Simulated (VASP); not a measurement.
# AlIr: convergence, energy at fixed spin moment

AlIr, Pm-3m (no. 221), 2 atoms in the cell. LDA, fixed spin moment; PAW potentials Ir, Al (LDA set). VASP 6.6.1.

Wanted: energies at fixed moments within 2 meV/atom; moment left free within 0.06 muB per cell.

Volume against the source cell: 1.

POSCAR:
```
AlIr
1.0
    2.9945548500      0.0000000000      0.0000000000
    0.0000000000      2.9945548500      0.0000000000
    0.0000000000      0.0000000000      2.9945548500
Ir Al
1 1
Direct
    0.5000000000      0.5000000000      0.5000000000
    0.0000000000      0.0000000000      0.0000000000
```

The series start from Electronic algorithm: Normal; Cutoff (eV): 430; Smearing: MP 0.1; k-point spacing (1/Å): 0.22. Each series keeps the choices made before it, and each single choice may use up half of a tolerance. Times cover all steps of a run.

## Electronic algorithm

| Electronic algorithm | Energies at fixed moments, largest deviation (meV/atom) | Moment left free (muB per cell) | Time (s) |
|---|---|---|---|
| Normal | 0.0 | 0.000 | 63 |
| Fast | 0.0 | 0.000 | 67 |

## Cutoff (eV)

| Cutoff (eV) | Energies at fixed moments, largest deviation (meV/atom) | Moment left free (muB per cell) |
|---|---|---|
| 300 | 0.1 | 0.000 |
| 360 | 0.0 | 0.000 |
| 430 | 0.0 | 0.000 |
| 520 | 0.0 | 0.000 |
| 600 (reference) | 0.0 | 0.000 |

## Smearing

| Smearing | Energies at fixed moments, largest deviation (meV/atom) | Moment left free (muB per cell) |
|---|---|---|
| MP 0.2 | 7.5 | 0.000 |
| MP 0.1 | 8.2 | 0.000 |
| MP 0.05 | 8.1 | 0.000 |
| tetrahedron (reference) | 0.0 | 0.000 |

## k-point spacing (1/Å)

| k-point spacing (1/Å) | Energies at fixed moments, largest deviation (meV/atom) | Moment left free (muB per cell) |
|---|---|---|
| 0.4 | 35.2 | 0.000 |
| 0.3 | 7.2 | 0.000 |
| 0.22 | 3.5 | 0.000 |
| 0.16 | 1.3 | 0.000 |
| 0.12 (reference) | 0.0 | 0.000 |

## Question

The rows run from the loosest to the tightest (no order: electronic algorithm). For each series: choose the loosest value from which every tighter one stays within half of the tolerance; where there is no order, keep the first row unless others stay within half of the tolerance and take at least 30 % less time, and then take the fastest.

## Answer

- Electronic algorithm: Normal
- Cutoff (eV): 300
- Smearing: tetrahedron, the last of the list; the one before it is off by more than half of the tolerance
- k-point spacing (1/Å): 0.12, the tightest run, since the next looser one is off by more than half of the tolerance (convergence isn't shown beyond it)

## All choices together

| Input | Energies at fixed moments, largest deviation (meV/atom) | Moment left free (muB per cell) | Time (s) |
|---|---|---|---|
| default cutoff, precision and threshold on a coarse mesh (naive) | 81.1 | 0.002 | 8.6 |
| chosen settings | 0.1 | 0.000 | 156 |
| reference settings throughout | 0.0 | 0.000 | 265 |

The chosen settings stay within the tolerance of the reference run, but the reference itself isn't shown to be converged in: k-point spacing (1/Å).

Values of the reference run: Energies at fixed moments: 0, 25.3, 95.62, 186.5, 297.5, 425 meV/atom, against the smallest moment.

## The input

INCAR.step1:
```
  PREC = Accurate
  ENCUT = 300
  EDIFF = 1E-7
  NELM = 200
  ALGO = Normal
  ISMEAR = -5
  SIGMA = 0.05
  LREAL = F
  LASPH = T
  LMAXMIX = 4
  LORBIT = 11
  LWAVE = F
  LCHARG = F
  GGA = CA
  VOSKOWN = 1
  ISPIN = 2
  ISIF = 2
  NUPDOWN = 0.0
  MAGMOM = 0 0
```

INCAR.step2, as INCAR.step1 but for:
```
- NUPDOWN = 0.0
- MAGMOM = 0 0
+ NUPDOWN = 0.21
+ MAGMOM = 0.208 0
```

INCAR.step3 to INCAR.step6 change the same tags again: MAGMOM = 0.416 0, 0.624 0, 0.832 0, 1.04 0; NUPDOWN = 0.42, 0.62, 0.83, 1.04.

INCAR.step7, as INCAR.step6 but for:
```
- NUPDOWN = 1.04
```

KPOINTS:
```
Automatic mesh
0
Gamma
  18 18 18
  0 0 0
```

Commands (each step's output is kept before the next begins):
```
cat potpaw_LDA.64/Ir/POTCAR potpaw_LDA.64/Al/POTCAR > POTCAR
cp INCAR.step1 INCAR
mpirun -np 4 vasp_std > vasp.out
rm WAVECAR CHG
cp INCAR.step2 INCAR
mpirun -np 4 vasp_std > vasp.out
rm WAVECAR CHG
cp INCAR.step3 INCAR
mpirun -np 4 vasp_std > vasp.out
rm WAVECAR CHG
cp INCAR.step4 INCAR
mpirun -np 4 vasp_std > vasp.out
rm WAVECAR CHG
cp INCAR.step5 INCAR
mpirun -np 4 vasp_std > vasp.out
rm WAVECAR CHG
cp INCAR.step6 INCAR
mpirun -np 4 vasp_std > vasp.out
rm WAVECAR CHG
cp INCAR.step7 INCAR
mpirun -np 4 vasp_std > vasp.out
```

Limits: Only the total moment is fixed, so points can lie on different arrangements of the site moments; smearing was compared on the starting mesh, so part of its differences there is mesh error.

The chosen input took VASP 6.6.1 156 s on 4 cores (Intel Xeon Platinum 8259CL @ 2.50GHz (Skylake/Cascade Lake)), a shared host.

## An input that fails: moment fixed beyond the electrons at hand

It ran out of time.

Changes against the starting input:
```
(step 2)
- NELM = 200
- NUPDOWN = 0.21
+ NELM = 50
+ NUPDOWN = 22
```
